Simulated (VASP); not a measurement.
# TiPd (Pm-3m) in VASP: a series of runs

The runs below take TiPd through single point, relaxation of cell and atoms, with PBEsol.

Everything below comes from runs of VASP 6.6.1. Logs are shortened: lines on timing, memory, paths and dates and some standing lists are left out, and cuts for length are marked.

## Step 1: The cell of the first run

Symmetry: Pm-3m, No. 221, cubic system. The conventional cell has a = 2.949 Å, b = 2.949 Å, c = 2.949 Å, α = 90.00°, β = 90.00°, γ = 90.00°. Within 3.4 Å of Ti (site symmetry m-3m) lie 8 Pd at 2.55 Å and 6 Ti at 2.95 Å. Within 3.4 Å of Pd (site symmetry m-3m) lie 8 Ti at 2.55 Å and 6 Pd at 2.95 Å.

## Step 2: Single point, PBEsol

File INCAR:

```
  ALGO = Normal
  EDIFF = 1E-6
  ENCUT = 520
  GGA = PS
  ISIF = 2
  ISMEAR = -1
  LASPH = True
  LCHARG = False
  LREAL = False
  LWAVE = False
  NBANDS = 18
  NELM = 60
  PREC = Accurate
  SIGMA = 0.05
```

File KPOINTS:

```
k-points
0
Gamma
  6 6 6
```

File POSCAR:

```
TiPd
1.0
    2.9494615926      0.0000000000      0.0000000000
    0.0000000000      2.9494615926      0.0000000000
    0.0000000000      0.0000000000      2.9494615926
Ti Pd
1 1
Direct
    0.5000000000      0.5000000000      0.5000000000
    0.0000000000      0.0000000000      0.0000000000
```

Potentials or basis: VASP PAW PBE potentials, release 64 (Ti_sv, Pd).

On the command line:

```bash
cat potpaw_PBE.64/Ti_sv/POTCAR potpaw_PBE.64/Pd/POTCAR > POTCAR
mpirun -np 1 vasp_std > vasp.out
```

OUTCAR:

```text
EDIFF = 1E-6
   ENCUT = 520
   GGA = PS
   ISIF = 2
   ISMEAR = -1
   LASPH = True
   LREAL = False
   NELM = 60
   PREC = Accurate

 ion  position               nearest neighbor table
   1  0.500  0.500  0.500-   2 2.55   2 2.55   2 2.55   2 2.55   2 2.55   2 2.55   2 2.55   2 2.55

   2  0.000  0.000  0.000-   1 2.55   1 2.55   1 2.55   1 2.55   1 2.55   1 2.55   1 2.55   1 2.55

  LATTYP: Found a simple cubic cell.
 ALAT       =     2.9494615926

  Lattice vectors:

 A1 = (   2.9494615926,   0.0000000000,   0.0000000000)
 A2 = (   0.0000000000,   2.9494615926,   0.0000000000)
 A3 = (   0.0000000000,   0.0000000000,   2.9494615926)

Analysis of symmetry for initial positions (statically):
=====================================================================
 Subroutine PRICEL returns:
 Original cell was already a primitive cell.

 Routine SETGRP: Setting up the symmetry group for a
 simple cubic supercell.

 Subroutine GETGRP returns: Found 48 space group operations
 (whereof 48 operations were pure point group operations)
 out of a pool of 48 trial point group operations.

The static configuration has the point symmetry O_h .

Analysis of symmetry for dynamics (positions and initial velocities):
=====================================================================
 Subroutine PRICEL returns:
 Original cell was already a primitive cell.

 Routine SETGRP: Setting up the symmetry group for a
 simple cubic supercell.

 Subroutine GETGRP returns: Found 48 space group operations
 (whereof 48 operations were pure point group operations)
 out of a pool of 48 trial point group operations.

The dynamic configuration has the point symmetry O_h .

 Subroutine INISYM returns: Found 48 space group operations
 (whereof 48 operations are pure point group operations),
 and found     1 'primitive' translations

----------------------------------------------------------------------------------------

                                     Primitive cell

  volume of cell :      25.6583

  direct lattice vectors                    reciprocal lattice vectors
     2.949461593  0.000000000  0.000000000     0.339044930  0.000000000  0.000000000
     0.000000000  2.949461593  0.000000000     0.000000000  0.339044930  0.000000000
     0.000000000  0.000000000  2.949461593     0.000000000  0.000000000  0.339044930

  length of vectors
     2.949461593  2.949461593  2.949461593     0.339044930  0.339044930  0.339044930

  position of ions in fractional coordinates (direct lattice)
     0.500000000  0.500000000  0.500000000
     0.000000000  0.000000000  0.000000000

  ion indices of the primitive-cell ions
   primitive index   ion index
                 1           1
                 2           2

----------------------------------------------------------------------------------------

 KPOINTS: k-points

Automatic generation of k-mesh.
 Grid dimensions read from file:
 generate k-points for:    6    6    6

 Generating k-lattice:

  Cartesian coordinates                     Fractional coordinates (reciprocal lattice)
     0.056507488  0.000000000  0.000000000     0.166666667  0.000000000  0.000000000
     0.000000000  0.056507488  0.000000000     0.000000000  0.166666667  0.000000000
     0.000000000  0.000000000  0.056507488     0.000000000  0.000000000  0.166666667

  Length of vectors
     0.056507488  0.056507488  0.056507488

  Shift w.r.t. Gamma in fractional coordinates (k-lattice)
     0.000000000  0.000000000  0.000000000

 Subroutine IBZKPT returns following result:
 ===========================================

 Found     20 irreducible k-points:

 Following reciprocal coordinates:
            Coordinates               Weight
  0.000000  0.000000  0.000000      1.000000
  0.166667  0.000000  0.000000      6.000000
  0.333333  0.000000  0.000000      6.000000
  0.500000  0.000000  0.000000      3.000000
  0.166667  0.166667  0.000000     12.000000
  0.333333  0.166667  0.000000     24.000000
[... 12 lines left out ...]
  0.500000  0.500000  0.333333      6.000000
  0.500000  0.500000  0.500000      1.000000
   k-points           NKPTS =     20   k-points in BZ     NKDIM =     20   number of bands    NBANDS=     18
   number of dos      NEDOS =    301   number of ions     NIONS =      2
   total plane-waves  NPLWV =  13824
   dimension x,y,z NGX =    24 NGY =   24 NGZ =   24
   dimension x,y,z NGXF=    48 NGYF=   48 NGZF=   48
   ions per type =               1   1
   NGX,Y,Z   is equivalent  to a cutoff of  13.53, 13.53, 13.53 a.u.
   NGXF,Y,Z  is equivalent  to a cutoff of  27.06, 27.06, 27.06 a.u.
 SYSTEM =  unknown system
   PREC   = accura    normal or accurate (medium, high low for compatibility)
   ISTART =      0    job   : 0-new  1-cont  2-samecut
   ICHARG =      2    charge: 1-file 2-atom 10-const
   ISPIN  =      1    spin polarized calculation?
   LNONCOLLINEAR =      F non collinear calculations
   LSORBIT =      F    spin-orbit coupling
   LASPH  =      T    aspherical Exc in radial PAW
   ENCUT  =  520.0 eV  38.22 Ry    6.18 a.u.   5.48  5.48  5.48*2*pi/ulx,y,z
   NELM   =     60;   NELMIN=  2; NELMDL= -5     # of ELM steps
   EDIFF  = 0.1E-05   stopping-criterion for ELM
   LREAL  =      F    real-space projection
   EDIFFG = 0.1E-04   stopping-criterion for IOM
   NSW    =      0    number of steps for IOM
   IBRION =     -1    ionic relax: 0-MD 1-quasi-New 2-CG
   NFREE  =      0    steps in history (QN), initial steepest desc. (CG)
   ISIF   =      2    stress and relaxation
   ISYM   =      2    0-nonsym 1-usesym 2-fastsym
   POTIM  = 0.5000    time-step for ionic-motion
   TEBEG  =    0.0;   TEEND  =   0.0 temperature during run
   PSTRESS=    0.0 pullay stress
   NELECT =      22.0000    total number of electrons
   NUPDOWN=      -1.0000    fix difference up-down
   EMIN   =  10.00;   EMAX   =-10.00  energy-range for DOS
   EFERMI =   0.00;   METHOD = LEGACY
   ISMEAR =    -1;   SIGMA  =   0.05  broadening in eV -4-tet -1-fermi 0-gaus
   EFERMI_NEDOS =   21; number of points for ismear=-14 and -15
   IALGO  =     38    algorithm
   IMIX   =      4    mixing-type and parameters
     AMIX     =   0.40;   BMIX     =  1.00
     AMIX_MAG =   1.60;   BMIX_MAG =  1.00
  volume/ion in A,a.u.               =      12.83        86.58
  Fermi-wavevector in a.u.,A,eV,Ry     =   1.555272  2.939038 32.910732  2.418871
  Thomas-Fermi vector in A             =   2.659237
   LORBIT       =      0    0 simple, 1 ext, 2 COOP (PROOUT), +10 PAW based schemes
   GGA     = PS    functional components
   LHFCALC =     F    Hartree Fock is set to
   AEXX    =    0.0000 exact exchange contribution
   IVDW    =     0    specifies the selected vdW correction
   LEPSILON=     F    determine dielectric tensor
   LRPA    =     F    only Hartree local field effects (RPA)
 non-spin polarized calculation
  energy-cutoff  :      520.00
  volume of cell :       25.66
 maximum number of plane-waves:       739
 NGX is ok and might be reduce to    24
   NGX = 11   NGY = 11   NGZ = 11

 number of electron      21.9999999 magnetization

 Free energy of the ion-electron system (eV)
  ---------------------------------------------------
  ext. energy  EPLUGINS =         0.00000000
  ---------------------------------------------------
  free energy    TOTEN  =       -14.67622867 eV

  energy without entropy =      -14.64655874  energy(sigma->0) =      -14.66139370

 E-fermi :  13.0539     XC(G=0): -13.7376

 val. band max:       13.0404791832   @ k =   0.3333   0.3333   0.0000
 cond. band min:      13.0844956754   @ k =   0.3333   0.3333   0.1667
 fundamental gap:      0.0440164922
 Fermi energy:        13.0538512247

 k-point     1 :       0.0000    0.0000    0.0000
  band No.  band energies     occupation
      1     -43.9379      2.00000
      2     -20.1609      2.00000
      3     -20.1609      2.00000
      4     -20.1609      2.00000
      5       4.4330      2.00000
      6       6.0803      2.00000
[... 10 lines left out ...]
     17      22.3026      0.00000
     18      22.3026      0.00000

 k-point     2 :       0.1667    0.0000    0.0000
  band No.  band energies     occupation
      1     -43.9270      2.00000
      2     -20.2573      2.00000
      3     -20.1573      2.00000
      4     -20.1573      2.00000
      5       5.0361      2.00000
      6       6.3180      2.00000
[... 10 lines left out ...]
     17      23.8720      0.00000
     18      23.8720      0.00000

 k-point     3 :       0.3333    0.0000    0.0000
  band No.  band energies     occupation
      1     -43.9053      2.00000
      2     -20.4463      2.00000
      3     -20.1502      2.00000
      4     -20.1502      2.00000
      5       6.3905      2.00000
      6       6.8969      2.00000
[... 10 lines left out ...]
     17      27.1893      0.00000
     18      27.1893      0.00000

 k-point     4 :       0.5000    0.0000    0.0000
  band No.  band energies     occupation
      1     -43.8944      2.00000
      2     -20.5389      2.00000
      3     -20.1467      2.00000
      4     -20.1467      2.00000
      5       7.0498      2.00000
      6       7.2746      2.00000
[... 10 lines left out ...]
     17      30.2916      0.00000
     18      30.3248      0.00000

 k-point     5 :       0.1667    0.1667    0.0000
  band No.  band energies     occupation
      1     -43.9170      2.00000
      2     -20.2609      2.00000
      3     -20.2384      2.00000
      4     -20.1522      2.00000
      5       5.5533      2.00000
      6       6.5936      2.00000
[... 10 lines left out ...]
     17      22.4175      0.00000
     18      24.9286      0.00000

 k-point     6 :       0.3333    0.1667    0.0000
  band No.  band energies     occupation
      1     -43.8967      2.00000
      2     -20.4315      2.00000
      3     -20.2338      2.00000
      4     -20.1418      2.00000
      5       6.5415      2.00000
      6       7.1085      2.00000
[... 10 lines left out ...]
     17      24.4852      0.00000
     18      27.6423      0.00000

 k-point     7 :       0.5000    0.1667    0.0000
  band No.  band energies     occupation
      1     -43.8866      2.00000
      2     -20.5198      2.00000
      3     -20.2269      2.00000
      4     -20.1366      2.00000
      5       6.9530      2.00000
      6       7.4838      2.00000
[... 10 lines left out ...]
     17      26.4780      0.00000
     18      27.4266      0.00000

 k-point     8 :       0.3333    0.3333    0.0000
  band No.  band energies     occupation
      1     -43.8795      2.00000
      2     -20.4111      2.00000
      3     -20.3890      2.00000
      4     -20.1249      2.00000
      5       6.5153      2.00000
      6       6.8240      2.00000
[... 10 lines left out ...]
     17      22.6957      0.00000
     18      26.5197      0.00000
[... 145 lines left out ...]
     17      23.3968      0.00000
     18      24.5977      0.00000

 k-point    16 :       0.5000    0.5000    0.1667
  band No.  band energies     occupation
      1     -43.8537      2.00000
      2     -20.4609      2.00000
      3     -20.4609      2.00000
      4     -20.1955      2.00000
      5       6.4774      2.00000
      6       7.0116      2.00000
[... 10 lines left out ...]
     17      22.1942      0.00000
     18      23.3560      0.00000

 k-point    17 :       0.3333    0.3333    0.3333
  band No.  band energies     occupation
      1     -43.8528      2.00000
      2     -20.3823      2.00000
      3     -20.3823      2.00000
      4     -20.3773      2.00000
      5       7.2203      2.00000
      6       7.6989      2.00000
[... 10 lines left out ...]
     17      21.7851      0.00000
     18      22.8452      0.00000

 k-point    18 :       0.5000    0.3333    0.3333
  band No.  band energies     occupation
      1     -43.8439      2.00000
      2     -20.4639      2.00000
      3     -20.3800      2.00000
      4     -20.3682      2.00000
      5       7.0838      2.00000
      6       7.5884      2.00000
[... 10 lines left out ...]
     17      23.1165      0.00000
     18      24.1463      0.00000

 k-point    19 :       0.5000    0.5000    0.3333
  band No.  band energies     occupation
      1     -43.8348      2.00000
      2     -20.4581      2.00000
      3     -20.4581      2.00000
      4     -20.3706      2.00000
      5       7.1375      2.00000
      6       7.5271      2.00000
[... 10 lines left out ...]
     17      21.7253      0.00000
     18      23.0786      0.00000

 k-point    20 :       0.5000    0.5000    0.5000
  band No.  band energies     occupation
      1     -43.8254      2.00000
      2     -20.4567      2.00000
      3     -20.4567      2.00000
      4     -20.4567      2.00000
      5       7.4651      2.00000
      6       7.4651      2.00000
[... 10 lines left out ...]
     17      23.0882      0.00000
     18      23.0882      0.00000

------------------------ aborting loop because EDIFF is reached ----------------------------------------

  FORCE on cell =-STRESS in cart. coord.  units (eV):
  Direction    XX          YY          ZZ          XY          YZ          ZX
  --------------------------------------------------------------------------------------
  -------------------------------------------------------------------------------------
  Total        7.1753144      7.1753144      7.1753144      0.0000000      0.0000000     -0.0000000
  in kB      448.0466968    448.0466968    448.0466968      0.0000000      0.0000000     -0.0000000
  external PRESSURE =     448.0466968 kB  Pullay stress =       0.0000000 kB

 VOLUME and BASIS-vectors are now :
 -----------------------------------------------------------------------------
  energy-cutoff  :      520.00
  volume of cell :       25.66
      direct lattice vectors                 reciprocal lattice vectors
     2.949461593  0.000000000  0.000000000     0.339044930  0.000000000  0.000000000
     0.000000000  2.949461593  0.000000000     0.000000000  0.339044930  0.000000000
     0.000000000  0.000000000  2.949461593     0.000000000  0.000000000  0.339044930

 POSITION                                       TOTAL-FORCE (eV/Angst)
 -----------------------------------------------------------------------------------
      1.47473      1.47473      1.47473         0.000000      0.000000      0.000000
      0.00000      0.00000      0.00000         0.000000      0.000000      0.000000
 -----------------------------------------------------------------------------------
    total drift:                                0.000000      0.000000     -0.000000

  FREE ENERGIE OF THE ION-ELECTRON SYSTEM (eV)
  ---------------------------------------------------
  free  energy   TOTEN  =       -14.6762286682 eV

  energy  without entropy=      -14.6465587355  energy(sigma->0) =      -14.66139370
```

Run time: 13 s. Hardware: 1 thread of Intel Xeon Platinum 8259CL at 2.50GHz (Skylake/Cascade Lake), shared host; peak memory 0.13 GiB.

Results:

```
Free energy            : -14.6762 eV
Pressure               : 44.8 GPa
Band gap on the k mesh : zero (bands 11 and 12 overlap by 2.92 eV)
```

Caveat: the pressure is far from zero, so the cell isn’t at rest at this level; the potentials were made for another functional, which shifts forces and pressure.

## Step 3: Single point, PBEsol

This run uses another cell than the first one, of 13.44 Å³/atom.

File INCAR:

```
SYSTEM = TiPd
ALGO = Normal
EDIFF = 1E-6
ENCUT = 520
GGA = PS
ISIF = 2
ISMEAR = -1
LASPH = .TRUE.
LCHARG = .FALSE.
LREAL = .FALSE.
LWAVE = .FALSE.
NBANDS = 18
NELM = 80
PREC = Accurate
SIGMA = 0.05
```

File KPOINTS:

```
k-points
0
G
  6 6 6
  0 0 0
```

File POSCAR:

```
TiPd
1.0
    2.9955659100      0.0000000000      0.0000000000
    0.0000000000      2.9955659100      0.0000000000
    0.0000000000      0.0000000000      2.9955659100
Ti Pd
1 1
Direct
    0.5000000000      0.5000000000      0.5000000000
    0.0000000000      0.0000000000      0.0000000000
```

Potentials or basis: VASP PAW PBE potentials, release 64 (Ti_sv, Pd).

On the command line:

```bash
cat potpaw_PBE.64/Ti_sv/POTCAR potpaw_PBE.64/Pd/POTCAR > POTCAR
mpirun -np 1 vasp_std > vasp.out
```

It took 15 s on 1 thread of Intel Xeon Platinum 8259CL at 2.50GHz (Skylake/Cascade Lake), shared host; peak memory 0.14 GiB.

It converged, with:

```yaml
Free_energy: -14.9593 eV
Pressure: 29.8 GPa
Band_gap_on_the_k_mesh: zero (bands 11 and 12 overlap by 2.77 eV)
```

Levels at points of the mesh, in eV from the Fermi level:
| k point | band 7 | band 8 | band 9 | band 10 | band 11 | band 12 | band 13 | band 14 | band 15 | band 16 |
| --- | --- | --- | --- | --- | --- | --- | --- | --- | --- | --- |
| (0.00, 0.00, 0.00) | -6.56 | -3.76 | -3.76 | -3.76 | 0.49 | 0.49 | 2.66 | 2.66 | 2.66 | 8.92 |
| (0.50, 0.00, 0.00) | -4.11 | -4.11 | -4.08 | -3.25 | -1.36 | -0.49 | 0.29 | 0.29 | 1.80 | 3.60 |
| (0.50, 0.50, 0.00) | -4.99 | -4.99 | -2.34 | -0.86 | 0.50 | 0.50 | 1.04 | 2.75 | 2.75 | 2.81 |
| (0.50, 0.50, 0.50) | -5.34 | -2.28 | -2.28 | -2.27 | -2.27 | -2.27 | 2.89 | 2.89 | 8.03 | 9.59 |

Caveat: the pressure is far from zero, so the cell isn’t at rest at this level; the potentials were made for another functional, which shifts forces and pressure.

## Step 4: Single point, PBEsol

This run uses another cell than the first one, of 14.23 Å³/atom.

File INCAR:

```
SYSTEM = TiPd
PREC = Accurate
ENCUT = 520
EDIFF = 1E-6
ISMEAR = -1
SIGMA = 0.05
LREAL = .FALSE.
LASPH = .TRUE.
NELM = 100
ALGO = Normal
ISIF = 2
LWAVE = .FALSE.
LCHARG = .FALSE.
GGA = PS
NBANDS = 18
```

File KPOINTS:

```
Automatic mesh
0
G
  6 6 6
  0 0 0
```

File POSCAR:

```
TiPd
1.0
    3.0528548776      0.0000000000      0.0000000000
    0.0000000000      3.0528548776      0.0000000000
    0.0000000000      0.0000000000      3.0528548776
Ti Pd
1 1
Direct
    0.5000000000      0.5000000000      0.5000000000
    0.0000000000      0.0000000000      0.0000000000
```

On the command line:

```bash
cat potpaw_PBE.64/Ti_sv/POTCAR potpaw_PBE.64/Pd/POTCAR > POTCAR
mpirun -np 1 vasp_std > vasp.out
```

It took 14 s on 1 thread of Intel Xeon Platinum 8259CL at 2.50GHz (Skylake/Cascade Lake), shared host; peak memory 0.14 GiB.

Results (log left out):

| Quantity | Value |
| --- | --- |
| Free energy | -15.1757 eV |
| Pressure | 14.9 GPa |
| Band gap on the k mesh | zero (bands 11 and 12 overlap by 2.55 eV) |

Levels at points of the mesh, in eV from the Fermi level:
| k point | band 8 | band 9 | band 10 | band 11 | band 12 | band 13 | band 14 | band 15 |
| --- | --- | --- | --- | --- | --- | --- | --- | --- |
| (0.00, 0.00, 0.00) | -3.53 | -3.53 | -3.53 | 0.46 | 0.46 | 2.47 | 2.47 | 2.47 |
| (0.50, 0.00, 0.00) | -3.88 | -3.88 | -3.07 | -1.19 | -0.56 | 0.31 | 0.31 | 1.70 |
| (0.50, 0.50, 0.00) | -4.66 | -2.24 | -0.84 | 0.44 | 0.44 | 0.97 | 2.53 | 2.53 |
| (0.50, 0.50, 0.50) | -2.18 | -2.18 | -2.09 | -2.09 | -2.09 | 2.69 | 2.69 | 7.55 |

Caveat: the pressure is far from zero, so the cell isn’t at rest at this level; the potentials were made for another functional, which shifts forces and pressure.

(Part 1 of 2 ends here.)
